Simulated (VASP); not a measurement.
# A VASP study of Bi2Pd3Se2 (optB86b-vdW): structure first, properties next

Aim: relax Bi2Pd3Se2 with optB86b-vdW, compute its properties on that cell and hold them against experiment. The steps: full relaxation (optB86b-vdW), second relaxation, single point with fields (optB86b-vdW), bands along the symmetry lines (optB86b-vdW), density of states (optB86b-vdW) and electric field gradients (optB86b-vdW). The start is a computed cell from the Materials Project.

Main program and level: VASP 6.6.1; optB86b-vdW; plane waves and PAW (Bi_d, Pd, Se).

The experiments to compare with:

“Fermi Surface Topology and Magneto-transport Properties of Superconducting Pd3Bi2Se2” (2024, arxiv:2408.06298) reports for Pd3Bi2Se2, monoclinic parkerite-type, by single-crystal XRD (self-flux grown single crystal, 296 K): lattice constant a (a, conventional C-centred cell) 11.7403 ± 0.0008 Å; lattice constant b (b, conventional C-centred cell) 8.4339 ± 0.0006 Å; lattice constant c (c, conventional C-centred cell) 8.4163 ± 0.0006 Å.

## Step 1: Starting point

Before any relaxation, the start is as follows. Symmetry: C2/m, No. 12, monoclinic system. Conventional cell: a = 11.885 Å, b = 8.534 Å, c = 8.496 Å, α = 90.00°, β = 133.55°, γ = 90.00°. Nearest to Bi lie 3 Pd at 2.78 to 2.83 Å. Bi has 3 Pd at 2.90 to 2.93 Å nearest. Nearest to Pd lie 2 Se at 2.47 Å. Nearest to Pd lie 2 Se at 2.46 Å. Pd has 2 Se at 2.46 Å nearest. Nearest to Se lie 3 Pd at 2.46 to 2.47 Å. Farther neighbours and most contacts between anions are not listed.

## Step 2: Full relaxation (optB86b-vdW)

The start need not lie at this functional's minimum. ISIF = 3 frees volume, shape and positions, and EDIFFG sets the threshold on forces and stress at which the search stops. optB86b-vdW pairs nonlocal correlation with a less repulsive exchange of B86b form. LUSE_VDW switches on a nonlocal correlation term for dispersion.

Contents of INCAR:

```
SYSTEM = Bi2Pd3Se2
PREC = Accurate
ENCUT = 400
EDIFF = 1E-06
NELM = 100
ISMEAR = 0
SIGMA = 0.05
LREAL = .FALSE.
ALGO = Normal
GGA = MK
AGGAC = 0
LUSE_VDW = .TRUE.
PARAM1 = 0.1234
PARAM2 = 1
LASPH = .TRUE.
NBANDS = 89
LORBIT = 11
LWAVE = .FALSE.
LCHARG = .FALSE.
KPAR = 2
NCORE = 4
IBRION = 2
NSW = 60
ISIF = 3
EDIFFG = -0.01
```

Contents of POSCAR:

```
Bi2Pd3Se2
1.0
    5.9424086134     -4.2670270400      0.0000000000
    5.9424086134      4.2670270400      0.0000000000
   -5.8540119792      0.0000000000      6.1579774835
Bi Pd Se
4 6 4
Direct
    0.2494647500      0.2494647500      0.2638798200
    0.7505352500      0.7505352500      0.7361201800
    0.2033231400      0.2033231400      0.6857790600
    0.7966768600      0.7966768600      0.3142209400
    0.5000000000      0.0000000000      0.5000000000
    0.0000000000      0.5000000000      0.5000000000
    0.0311779900      0.0311779900      0.8126035800
    0.9688220100      0.9688220100      0.1873964200
    0.2851847000      0.7148153000      0.5000000000
    0.7148153000      0.2851847000      0.5000000000
    0.3193462300      0.7418387900      0.8178831500
    0.7418387900      0.3193462300      0.8178831500
    0.6806537700      0.2581612100      0.1821168500
    0.2581612100      0.6806537700      0.1821168500
```

Contents of KPOINTS:

```
Automatic mesh
0
Gamma
3 3 3
0 0 0
```

Potentials, in the order of the species: Bi_d, Pd and Se (PBE family, release 64).

Launch:

```console
$ mpirun -np 8 vasp_std
```

Planned after this: second relaxation; single point with fields (optB86b-vdW); bands along the symmetry lines (optB86b-vdW); density of states (optB86b-vdW); electric field gradients (optB86b-vdW).

Q: Predict the relaxed volume.

With optB86b-vdW, Bi2Pd3Se2 relaxes to 21.72 Å³/atom in space group C2/m (held by the symmetry of the run) and comes out as a metal. Bands along the symmetry lines (optB86b-vdW): Of the bands kept, 4 cross the Fermi level on this path. Spin-orbit coupling is left out, and with elements this heavy it would split and shift bands near the Fermi level.

```
relaxed volume             : 21.72 Å³/atom
band gap                   : none, a metal
largest field gradient Vzz : -182.91 V/Å² on Bi1
```

The k-sampling is coarse for a metal, so the Fermi level, pressures and the shape of the cell carry errors. No search among competing phases was made, and a listed structure need not be the one stable at ambient conditions. All values are for a static lattice at zero temperature.

Calculation against experiment:

| quantity | measured | optB86b-vdW |
| --- | --- | --- |
| lattice constant a (Å) | 11.7403 | 11.844 (+0.9 %) |
| lattice constant b (Å) | 8.4339 | 8.474 (+0.5 %) |
| lattice constant c (Å) | 8.4163 | 8.446 (+0.4 %) |

Measured values from arxiv:2408.06298 (2024).

**Verdict.** The lattice constant a is off by +0.9 %: fair agreement. The lattice constant b is off by +0.5 %: good agreement. The lattice constant c is off by +0.4 %: good agreement. The grades are ours: good and fair within 0.7 and 1.5 % for the lattice constant a, 0.7 and 1.5 % for the lattice constant b and 0.8 and 2 % for the lattice constant c. For lattice constants the calculation has a static lattice, without zero-point motion or thermal expansion (measured at up to 296 K). As a rule both would widen the computed cell, so the excess over experiment is if anything larger than shown.

Measured cost of this study's runs, whether or not they are used above (VASP, optB86b-vdW, Bi2Pd3Se2, 14 atoms, cutoff 400 eV), all on 8 MPI ranks of Intel Xeon 6975P-C (Granite Rapids), shared host:

| run | k-mesh | runs | wall time |
| --- | --- | --- | --- |
| cell relaxation | 3×3×3 | 2 | 78 s to 26 min each |
| SCF | 3×3×3 | 1 | 56 s |
| SCF and bands | 3×3×3 | 1 | 3.5 min |
| SCF and DOS | 5×5×5 | 1 | 6.5 min |
| SCF and field gradients | 3×3×3 | 1 | 2 min |

[Lines on the potential files, build, host, timing and source positions are cut from VASP's logs without a mark.]

[Logs are printed without paths, hosts, clocks, repeated set-up lines and the standing remarks that a program may print on its own settings, such as how far it seeks lower states.]

[Hosts, paths, dates, database ids (printed as entryN), source tags and the programs' standing remarks are cut or masked in the printed files.]

[A measured line is paired with the nearest computed mode of its activity, which favours agreement.]

[In band tables of VASP the shares of atoms and orbitals are scaled to a sum of 1 inside the atoms' spheres.]
